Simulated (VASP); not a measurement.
# K3Ba (Fm-3m) in VASP: single point with PBEsol

Aim: the single point of K3Ba with PBEsol.

All numbers are computed with VASP 6.6.1; they aren't measurements. Logs are shortened: lines on timing, memory, paths and dates and some standing lists are left out, and cuts for length are marked.

**1. The cell of the first run**

It takes space group Fm-3m (No. 225, cubic). The conventional cell has a = 10.292 Å, b = 10.292 Å, c = 10.292 Å, α = 90.00°, β = 90.00°, γ = 90.00°. Within 5.8 Å of K (site symmetry -43m) lie 10 K at 4.46 to 5.15 Å and 4 Ba at 4.46 Å. K (site symmetry m-3m) has 8 K at 4.46 Å and 6 Ba at 5.15 Å within 5.8 Å. Ba (site symmetry m-3m) has 14 K at 4.46 to 5.15 Å within 5.8 Å.

**2. Single point, PBEsol**

INCAR reads:

```
SYSTEM = K3Ba
ALGO = Normal ; EDIFF = 1E-6
ENCUT = 520 ; GGA = PS
ISIF = 2 ; ISMEAR = -1
LASPH = .True. ; LCHARG = .False.
LREAL = .False. ; LWAVE = .False.
NBANDS = 26 ; NELM = 60
PREC = Accurate ; SIGMA = 0.02
```

KPOINTS reads:

```
k-points
0
Gamma
  8 8 8
  0 0 0
```

POSCAR reads:

```
K3Ba
1.0
    0.0000000000      5.1460596662      5.1460596662
    5.1460596662      0.0000000000      5.1460596662
    5.1460596662      5.1460596662      0.0000000000
K Ba
3 1
Direct
    0.2500000000      0.2500000000      0.2500000000
    0.7500000000      0.7500000000      0.7500000000
    0.5000000000      0.5000000000      0.5000000000
    0.0000000000      0.0000000000      0.0000000000
```

Potentials or basis: VASP PAW PBE potentials, release 64 (K_sv, Ba_sv).

Command:

```
$ cat potpaw_PBE.64/K_sv/POTCAR potpaw_PBE.64/Ba_sv/POTCAR > POTCAR
$ mpirun -np 1 vasp_std > vasp.out
```

OUTCAR:

```text
SYSTEM = K3Ba
   EDIFF = 1E-6
   ENCUT = 520
   GGA = PS
   ISIF = 2
   ISMEAR = -1
   LASPH = .True.
   LREAL = .False.
   NELM = 60
   PREC = Accurate

 ion  position               nearest neighbor table
   1  0.250  0.250  0.250-
   2  0.750  0.750  0.750-
   3  0.500  0.500  0.500-
   4  0.000  0.000  0.000-

  LATTYP: Found a face centered cubic cell.
 ALAT       =    10.2921193324

  Lattice vectors:

 A1 = (   0.0000000000,   5.1460596662,   5.1460596662)
 A2 = (   5.1460596662,   0.0000000000,   5.1460596662)
 A3 = (   5.1460596662,   5.1460596662,   0.0000000000)

Analysis of symmetry for initial positions (statically):
=====================================================================
 Subroutine PRICEL returns:
 Original cell was already a primitive cell.

 Routine SETGRP: Setting up the symmetry group for a
 face centered cubic supercell.

 Subroutine GETGRP returns: Found 48 space group operations
 (whereof 48 operations were pure point group operations)
 out of a pool of 48 trial point group operations.

The static configuration has the point symmetry O_h .

Analysis of symmetry for dynamics (positions and initial velocities):
=====================================================================
 Subroutine PRICEL returns:
 Original cell was already a primitive cell.

 Routine SETGRP: Setting up the symmetry group for a
 face centered cubic supercell.

 Subroutine GETGRP returns: Found 48 space group operations
 (whereof 48 operations were pure point group operations)
 out of a pool of 48 trial point group operations.

The dynamic configuration has the point symmetry O_h .

 Subroutine INISYM returns: Found 48 space group operations
 (whereof 48 operations are pure point group operations),
 and found     1 'primitive' translations

----------------------------------------------------------------------------------------

                                     Primitive cell

  volume of cell :     272.5552

  direct lattice vectors                    reciprocal lattice vectors
     0.000000000  5.146059666  5.146059666    -0.097161718  0.097161718  0.097161718
     5.146059666  0.000000000  5.146059666     0.097161718 -0.097161718  0.097161718
     5.146059666  5.146059666  0.000000000     0.097161718  0.097161718 -0.097161718

  length of vectors
     7.277627373  7.277627373  7.277627373     0.168289033  0.168289033  0.168289033

  position of ions in fractional coordinates (direct lattice)
     0.250000000  0.250000000  0.250000000
     0.750000000  0.750000000  0.750000000
     0.500000000  0.500000000  0.500000000
     0.000000000  0.000000000  0.000000000

  ion indices of the primitive-cell ions
   primitive index   ion index
                 1           1
                 2           2
                 3           3
                 4           4

----------------------------------------------------------------------------------------

 KPOINTS: k-points

Automatic generation of k-mesh.
 Grid dimensions read from file:
 generate k-points for:    8    8    8

 Generating k-lattice:

  Cartesian coordinates                     Fractional coordinates (reciprocal lattice)
    -0.012145215  0.012145215  0.012145215     0.125000000  0.000000000  0.000000000
     0.012145215 -0.012145215  0.012145215     0.000000000  0.125000000  0.000000000
     0.012145215  0.012145215 -0.012145215     0.000000000  0.000000000  0.125000000

  Length of vectors
     0.021036129  0.021036129  0.021036129

  Shift w.r.t. Gamma in fractional coordinates (k-lattice)
     0.000000000  0.000000000  0.000000000

 Subroutine IBZKPT returns following result:
 ===========================================

 Found     29 irreducible k-points:

 Following reciprocal coordinates:
            Coordinates               Weight
  0.000000  0.000000  0.000000      1.000000
  0.125000  0.000000  0.000000      8.000000
  0.250000  0.000000  0.000000      8.000000
  0.375000  0.000000  0.000000      8.000000
  0.500000  0.000000  0.000000      4.000000
  0.125000  0.125000  0.000000      6.000000
[... 16 lines left out ...]
  0.500000  0.250000  0.125000     48.000000
 -0.375000  0.250000  0.125000     24.000000
 [... further k-points ...]
   k-points           NKPTS =     29   k-points in BZ     NKDIM =     29   number of bands    NBANDS=     26
   number of dos      NEDOS =    301   number of ions     NIONS =      4
   total plane-waves  NPLWV = 157464
   dimension x,y,z NGX =    54 NGY =   54 NGZ =   54
   dimension x,y,z NGXF=   108 NGYF=  108 NGZF=  108
   ions per type =               3   1
   NGX,Y,Z   is equivalent  to a cutoff of  12.34, 12.34, 12.34 a.u.
   NGXF,Y,Z  is equivalent  to a cutoff of  24.67, 24.67, 24.67 a.u.
 SYSTEM =  K3Ba
   PREC   = accura    normal or accurate (medium, high low for compatibility)
   ISTART =      0    job   : 0-new  1-cont  2-samecut
   ICHARG =      2    charge: 1-file 2-atom 10-const
   ISPIN  =      1    spin polarized calculation?
   LNONCOLLINEAR =      F non collinear calculations
   LSORBIT =      F    spin-orbit coupling
   LASPH  =      T    aspherical Exc in radial PAW
   ENCUT  =  520.0 eV  38.22 Ry    6.18 a.u.  13.53 13.53 13.53*2*pi/ulx,y,z
   NELM   =     60;   NELMIN=  2; NELMDL= -5     # of ELM steps
   EDIFF  = 0.1E-05   stopping-criterion for ELM
   LREAL  =      F    real-space projection
   EDIFFG = 0.1E-04   stopping-criterion for IOM
   NSW    =      0    number of steps for IOM
   IBRION =     -1    ionic relax: 0-MD 1-quasi-New 2-CG
   NFREE  =      0    steps in history (QN), initial steepest desc. (CG)
   ISIF   =      2    stress and relaxation
   ISYM   =      2    0-nonsym 1-usesym 2-fastsym
   POTIM  = 0.5000    time-step for ionic-motion
   TEBEG  =    0.0;   TEEND  =   0.0 temperature during run
   PSTRESS=    0.0 pullay stress
   NELECT =      37.0000    total number of electrons
   NUPDOWN=      -1.0000    fix difference up-down
   EMIN   =  10.00;   EMAX   =-10.00  energy-range for DOS
   EFERMI =   0.00;   METHOD = LEGACY
   ISMEAR =    -1;   SIGMA  =   0.02  broadening in eV -4-tet -1-fermi 0-gaus
   EFERMI_NEDOS =   21; number of points for ismear=-14 and -15
   IALGO  =     38    algorithm
   IMIX   =      4    mixing-type and parameters
     AMIX     =   0.40;   BMIX     =  1.00
     AMIX_MAG =   1.60;   BMIX_MAG =  1.00
  volume/ion in A,a.u.               =      68.14       459.82
  Fermi-wavevector in a.u.,A,eV,Ry     =   0.841377  1.589972  9.631770  0.707915
  Thomas-Fermi vector in A             =   1.955911
   LORBIT       =      0    0 simple, 1 ext, 2 COOP (PROOUT), +10 PAW based schemes
   GGA     = PS    functional components
   LHFCALC =     F    Hartree Fock is set to
   AEXX    =    0.0000 exact exchange contribution
   IVDW    =     0    specifies the selected vdW correction
   LEPSILON=     F    determine dielectric tensor
   LRPA    =     F    only Hartree local field effects (RPA)
 non-spin polarized calculation
  energy-cutoff  :      520.00
  volume of cell :      272.56
 maximum number of plane-waves:      7391
   NGX = 27   NGY = 27   NGZ = 27

 number of electron      37.0000002 magnetization

 Free energy of the ion-electron system (eV)
  ---------------------------------------------------
  ext. energy  EPLUGINS =         0.00000000
  ---------------------------------------------------
  free energy    TOTEN  =        -5.01680565 eV

  energy without entropy =       -5.00847552  energy(sigma->0) =       -5.01264058

 E-fermi :   0.3026     XC(G=0):  -6.2683

 val. band max:        0.2974741682   @ k =   0.5000   0.3750   0.1250
 cond. band min:       0.3077737945   @ k =   0.5000   0.3750   0.0000
 fundamental gap:      0.0102996263
 Fermi energy:         0.3026267604

 k-point     1 :       0.0000    0.0000    0.0000
  band No.  band energies     occupation
      1     -31.3184      2.00000
      2     -31.2784      2.00000
      3     -31.2777      2.00000
      4     -29.5674      2.00000
      5     -14.8788      2.00000
      6     -14.8788      2.00000
[... 18 lines left out ...]
     25       1.8874      0.00000
     26       3.5977      0.00000

 k-point     2 :       0.1250    0.0000    0.0000
  band No.  band energies     occupation
      1     -31.3184      2.00000
      2     -31.2784      2.00000
      3     -31.2777      2.00000
      4     -29.5674      2.00000
      5     -14.8796      2.00000
      6     -14.8796      2.00000
[... 18 lines left out ...]
     25       1.9095      0.00000
     26       3.4518      0.00000

 k-point     3 :       0.2500    0.0000    0.0000
  band No.  band energies     occupation
      1     -31.3183      2.00000
      2     -31.2784      2.00000
      3     -31.2779      2.00000
      4     -29.5674      2.00000
      5     -14.8822      2.00000
      6     -14.8813      2.00000
[... 18 lines left out ...]
     25       1.9131      0.00000
     26       2.9293      0.00000

 k-point     4 :       0.3750    0.0000    0.0000
  band No.  band energies     occupation
      1     -31.3182      2.00000
      2     -31.2783      2.00000
      3     -31.2780      2.00000
      4     -29.5674      2.00000
      5     -14.8830      2.00000
      6     -14.8830      2.00000
[... 18 lines left out ...]
     25       1.7947      0.00000
     26       2.4650      0.00000
[... 496 lines left out ...]
      1     -31.3182      2.00000
      2     -31.2784      2.00000
      3     -31.2779      2.00000
      4     -29.5674      2.00000
      5     -14.8873      2.00000
      6     -14.8871      2.00000
[... 18 lines left out ...]
     25       1.8859      0.00000
     26       2.9500      0.00000

 k-point    23 :       0.5000    0.2500    0.1250
  band No.  band energies     occupation
      1     -31.3182      2.00000
      2     -31.2783      2.00000
      3     -31.2781      2.00000
      4     -29.5674      2.00000
      5     -14.8892      2.00000
      6     -14.8872      2.00000
[... 18 lines left out ...]
     25       1.8446      0.00000
     26       2.7733      0.00000

 k-point    24 :      -0.3750    0.2500    0.1250
  band No.  band energies     occupation
      1     -31.3181      2.00000
      2     -31.2782      2.00000
      3     -31.2782      2.00000
      4     -29.5674      2.00000
      5     -14.8896      2.00000
      6     -14.8869      2.00000
[... 18 lines left out ...]
     25       1.7574      0.00000
     26       2.7105      0.00000

 [... further k-points ...]
[... 5 lines left out ...]
  --------------------------------------------------------------------------------------
  -------------------------------------------------------------------------------------
  Total        0.0100302      0.0100302      0.0100302      0.0000000      0.0000000      0.0000000
  in kB        0.0589614      0.0589614      0.0589614      0.0000000      0.0000000      0.0000000
  external PRESSURE =       0.0589614 kB  Pullay stress =       0.0000000 kB

 VOLUME and BASIS-vectors are now :
 -----------------------------------------------------------------------------
  energy-cutoff  :      520.00
  volume of cell :      272.56
      direct lattice vectors                 reciprocal lattice vectors
     0.000000000  5.146059666  5.146059666    -0.097161718  0.097161718  0.097161718
     5.146059666  0.000000000  5.146059666     0.097161718 -0.097161718  0.097161718
     5.146059666  5.146059666  0.000000000     0.097161718  0.097161718 -0.097161718

 POSITION                                       TOTAL-FORCE (eV/Angst)
 -----------------------------------------------------------------------------------
      2.57303      2.57303      2.57303        -0.000000     -0.000000     -0.000000
      7.71909      7.71909      7.71909         0.000000      0.000000      0.000000
      5.14606      5.14606      5.14606         0.000000     -0.000000      0.000000
      0.00000      0.00000      0.00000         0.000000     -0.000000      0.000000
 -----------------------------------------------------------------------------------
    total drift:                                0.000000      0.000000      0.000000

  FREE ENERGIE OF THE ION-ELECTRON SYSTEM (eV)
  ---------------------------------------------------
  free  energy   TOTEN  =        -5.0168056511 eV

  energy  without entropy=       -5.0084755182  energy(sigma->0) =       -5.01264058
```

It took 5.6 min on 1 thread of Intel Xeon 8259CL, shared host; peak memory 0.51 GiB.

What came out:

```
Free energy            : -5.0168 eV
Pressure               : 0.0 GPa
Band gap on the k mesh : zero (an odd number of electrons rules out a gap without spin polarisation)
```

Levels at points of the mesh, in eV from the Fermi level:
| k point | band 14 | band 15 | band 16 | band 17 | band 18 | band 19 | band 20 | band 21 | band 22 | band 23 |
| --- | --- | --- | --- | --- | --- | --- | --- | --- | --- | --- |
| (0.00, 0.00, 0.00) | -14.97 | -14.97 | -14.97 | -2.41 | 0.49 | 0.49 | 0.49 | 0.61 | 0.61 | 1.58 |
| (0.50, 0.00, 0.00) | -14.97 | -14.97 | -14.97 | -1.35 | -1.00 | 0.41 | 0.41 | 0.78 | 1.12 | 1.12 |
| (0.50, 0.50, 0.00) | -14.98 | -14.96 | -14.96 | -0.98 | -0.66 | -0.20 | 0.02 | 0.79 | 0.79 | 1.16 |

Caveat: the PAW data sets were made with another functional, which shifts forces and pressure a little; spin-orbit coupling is left out, which moves the levels of the heavy elements.
